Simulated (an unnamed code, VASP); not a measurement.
# Zn7Se3S4 in two plane-wave programs, part 2 of 2

Aim: how closely do two programs agree when they are given the same cell, functional and k mesh?

VASP 6.6.1 and the unnamed code.

So far: The starting structure; the unnamed code: single point, PBE; VASP: single point, PBE.

**3. VASP: single point, PBE (continued)**

Level of this step: PBE; plane waves and PAW (Zn, S, Se) (VASP).

Numbers of over 12 decimals in the logs are rounded to 6 here.

OUTCAR, selected parts (step 3):

```text
ion  position               nearest neighbor table
   1  0.000  0.237  0.281-   8 2.35   8 2.35  12 2.44
   2  0.500  0.763  0.354-   8 2.35   9 2.35  12 2.44  12 2.44
   3  0.000  0.237  0.427-   9 2.35   9 2.35  12 2.44  13 2.46
   4  0.500  0.773  0.502-   9 2.36  10 2.37  13 2.45  13 2.45
   5  0.000  0.249  0.575-  10 2.37  10 2.37  13 2.44  14 2.47
   6  0.500  0.780  0.652-  11 2.34  10 2.39  14 2.45  14 2.45
   7  0.000  0.186  0.709-  11 2.28  11 2.28  14 2.41
   8  0.500  0.000  0.281-   2 2.35   1 2.35   1 2.35
   9  0.500  0.000  0.427-   2 2.35   3 2.35   3 2.35   4 2.36
  10  0.500  0.008  0.576-   4 2.37   5 2.37   5 2.37   6 2.39
  11  0.500  0.993  0.728-   7 2.28   7 2.28   6 2.34
  12  0.000  0.500  0.354-   1 2.44   3 2.44   2 2.44   2 2.44
  13  0.000  0.506  0.500-   5 2.44   4 2.45   4 2.45   3 2.46
  14  0.000  0.512  0.649-   7 2.41   6 2.45   6 2.45   5 2.47

  LATTYP: Found a simple orthorhombic cell.
 ALAT       =     3.9092870600
 B/A-ratio  =     1.4125632258
 C/A-ratio  =     6.8370167680

 Subroutine GETGRP returns: Found  2 space group operations
 (whereof  2 operations were pure point group operations)

The static configuration has the point symmetry C_1h.

 Found      6 irreducible k-points:

   k-points           NKPTS =      6   k-points in BZ     NKDIM =      6   number of bands    NBANDS=     96

   dimension x,y,z NGX =    18 NGY =   24 NGZ =  120
   dimension x,y,z NGXF=    36 NGYF=   48 NGZF=  240

   ENCUT  =  300.0 eV  22.05 Ry    4.70 a.u.   5.52  7.80 37.75*2*pi/ulx,y,z

   NELECT =     126.0000    total number of electrons

 k-points in reciprocal lattice and weights: Automatic mesh
   0.00000000  0.00000000  0.00000000       0.083
   0.25000000  0.00000000  0.00000000       0.167
   0.50000000  0.00000000  0.00000000       0.083
   0.00000000  0.33333333  0.00000000       0.167
   0.25000000  0.33333333  0.00000000       0.333
   0.50000000  0.33333333  0.00000000       0.167

 dipolmoment           0.000000      0.000000      0.057635 electrons x Angstroem

 average (electrostatic) potential at core
       1 -40.3907       2 -40.1746       3 -40.3178       4 -40.2505       5 -40.2718
       6 -40.2254       7 -40.3942       8 -92.0139       9 -92.6098      10 -92.6135
      11 -92.2204      12 -59.2001      13 -59.1026      14 -59.1570

 E-fermi :  -1.4524

 k-point     1 :       0.0000    0.0000    0.0000
  band No.  band energies     occupation
    ...
     59      -2.0169      2.00000
     60      -2.0037      2.00000
     61      -1.8523      2.00000
     62      -1.7728      2.00000
     63      -1.6761      2.00000
     64      -0.1415      0.00000
     65       0.6047      0.00000
     66       1.4071      0.00000
     67       1.7611      0.00000
     68       2.0521      0.00000
    ...

 k-point     2 :       0.2500    0.0000    0.0000
  band No.  band energies     occupation
    ...
     59      -3.0727      2.00000
     60      -2.7722      2.00000
     61      -2.6687      2.00000
     62      -2.4178      2.00000
     63      -2.1366      2.00000
     64       0.7255      0.00000
     65       1.6439      0.00000
     66       1.9170      0.00000
     67       2.1601      0.00000
     68       2.5130      0.00000
    ...

 k-point     3 :       0.5000    0.0000    0.0000
  band No.  band energies     occupation
    ...
     59      -3.4080      2.00000
     60      -3.3780      2.00000
     61      -2.8992      2.00000
     62      -2.7370      2.00000
     63      -2.4025      2.00000
     64       0.8386      0.00000
     65       1.0748      0.00000
     66       2.0044      0.00000
     67       2.0107      0.00000
     68       2.0930      0.00000
    ...

  Total        1.3639998      1.5011794      0.7361956      0.0000000      0.6124733      0.0000000
  in kB        3.7875438      4.1684630      2.0442621      0.0000000      1.7007111      0.0000000
  external PRESSURE =       3.3334230 kB  Pullay stress =       0.0000000 kB

  energy-cutoff  :      300.00
  volume of cell :      576.99
      direct lattice vectors                 reciprocal lattice vectors
     3.909287060  0.000000000  0.000000000     0.255801118  0.000000000  0.000000000
     0.000000000  5.522115140  0.000000000     0.000000000  0.181090031  0.000000000
     0.000000000  0.000000000 26.727861180     0.000000000  0.000000000  0.037414142

 POSITION                                       TOTAL-FORCE (eV/Angst)
 -----------------------------------------------------------------------------------
      0.00000      1.30839      7.50000         0.000000     -1.119851      0.862504
      1.95464      4.21373      9.45464         0.000000      0.329226     -0.107747
      0.00000      1.30839     11.40929         0.000000     -0.124040      0.116124
      1.95464      4.27038     13.41001         0.000000     -0.021285      0.012671
      0.00000      1.37652     15.36243         0.000000     -0.012866      0.005063
      1.95464      4.30522     17.42564         0.000000      0.010709      0.008032
      0.00000      1.02557     18.95834         0.000000      0.011206      0.010940
      1.95464      0.00000      7.50000         0.000000      0.532195     -0.758234
      1.95464      0.00000     11.40929         0.000000      0.076333      0.220413
      1.95464      0.04160     15.39216         0.000000     -0.006599     -0.009503
      1.95464      5.48192     19.44691         0.000000     -0.009077      0.027355
      0.00000      2.76106      9.45464         0.000000      0.358974     -0.413117
      0.00000      2.79316     13.37190         0.000000     -0.007325      0.008859
      0.00000      2.82873     17.35854         0.000000     -0.017600      0.016640
 -----------------------------------------------------------------------------------
    total drift:                                0.000000     -0.026483     -0.024461

  FREE ENERGIE OF THE ION-ELECTRON SYSTEM (eV)
  ---------------------------------------------------
  free  energy   TOTEN  =       -43.7579035076 eV

  energy  without entropy=      -43.7579035076  energy(sigma->0) =      -43.75790351

 vacuum level on the upper side and lower side of the slab         3.991         3.507

 total charge
# of ion       s       p       d       tot
------------------------------------------
    1        0.542   0.359   9.778  10.679
    2        0.527   0.463   9.784  10.774
    3        0.524   0.456   9.784  10.764
    4        0.523   0.452   9.784  10.759
    5        0.522   0.449   9.783  10.754
    6        0.524   0.456   9.783  10.763
    7        0.562   0.418   9.777  10.756
    8        1.326   2.380   0.000   3.707
    9        1.317   2.427   0.000   3.744
   10        1.318   2.417   0.000   3.735
   11        1.332   2.389   0.000   3.720
   12        1.437   2.436   0.032   3.905
   13        1.435   2.438   0.030   3.902
   14        1.435   2.438   0.031   3.903
--------------------------------------------------
tot         13.324  19.977  68.564 101.866

[... 3 further parts left out ...]
```

**4. Differences**

Known differences besides the PAW data sets themselves: the data sets hold 156 valence electrons in the unnamed code (default PAW (the set named soft_2) files) and 126 in VASP; the cutoff is 420 eV in the unnamed code and 300 eV in VASP (PREC = Normal, projectors in real space); VASP leaves aspherical gradient terms in its spheres out (LASPH is not set), the unnamed code keeps them. Total energies have different zeros and are not compared.

Both answers:

```csv
quantity,unnamed code,VASP,difference
gap on the k mesh (eV),1.543,1.535,+0.009
```

Forces on 10 of the 14 atoms, picked by the larger force of the two programs (eV/Å; atoms numbered as in POSCAR):

```csv
atom,"unnamed code x, y, z","VASP x, y, z"
Zn1,"0.000, -1.097, 0.871","0.000, -1.120, 0.863"
Zn2,"0.000, 0.300, -0.114","0.000, 0.329, -0.108"
Zn3,"0.000, -0.096, 0.117","0.000, -0.124, 0.116"
Zn4,"0.000, -0.007, 0.014","0.000, -0.021, 0.013"
Zn6,"0.000, 0.019, 0.013","0.000, 0.011, 0.008"
S8,"0.000, 0.538, -0.731","0.000, 0.532, -0.758"
S9,"0.000, 0.074, 0.223","0.000, 0.076, 0.220"
S11,"0.000, -0.001, 0.000","0.000, -0.009, 0.027"
Se12,"0.000, 0.352, -0.415","0.000, 0.359, -0.413"
Se14,"0.000, -0.029, 0.014","0.000, -0.018, 0.017"
```

The forces differ by 11 meV/Å r.m.s., which is 3.9 % of the r.m.s. force of 0.28 eV/Å (both taken over all components).

**5. Summary of results**

* r.m.s. force difference (single point, PBE): 3.9 % of the r.m.s. force

The r.m.s. force difference is 3.9 % of the r.m.s. force (single point, PBE), beyond the 3 % picked in this series as the mark of a large difference. Differences of this kind measure data sets and numerical settings, not the functional's error against experiment.

Run times and hardware (PBE, Zn7Se3S4, 14 atoms, k-mesh 4×3×1), on shared hosts:

| program | run | cutoff | hardware | wall time |
| --- | --- | --- | --- | --- |
| VASP | SCF and DOS | 300 eV | 2 MPI ranks of AMD EPYC 7R43 (Zen 3) | not given |
| unnamed code | SCF | 420 eV | 4 threads of Intel Xeon Platinum 8375C at 2.90GHz (Ice Lake) | 8.4 s |

[Lines on the potential files, build, host, timing and source positions are cut from VASP's logs without a mark.]

[Logs are printed without paths, hosts, clocks, repeated set-up lines and the standing remarks that a program may print on its own settings, such as how far it seeks lower states.]

[Hosts, paths, dates, database ids (printed as entryN), source tags and the programs' standing remarks are cut or masked in the printed files.]
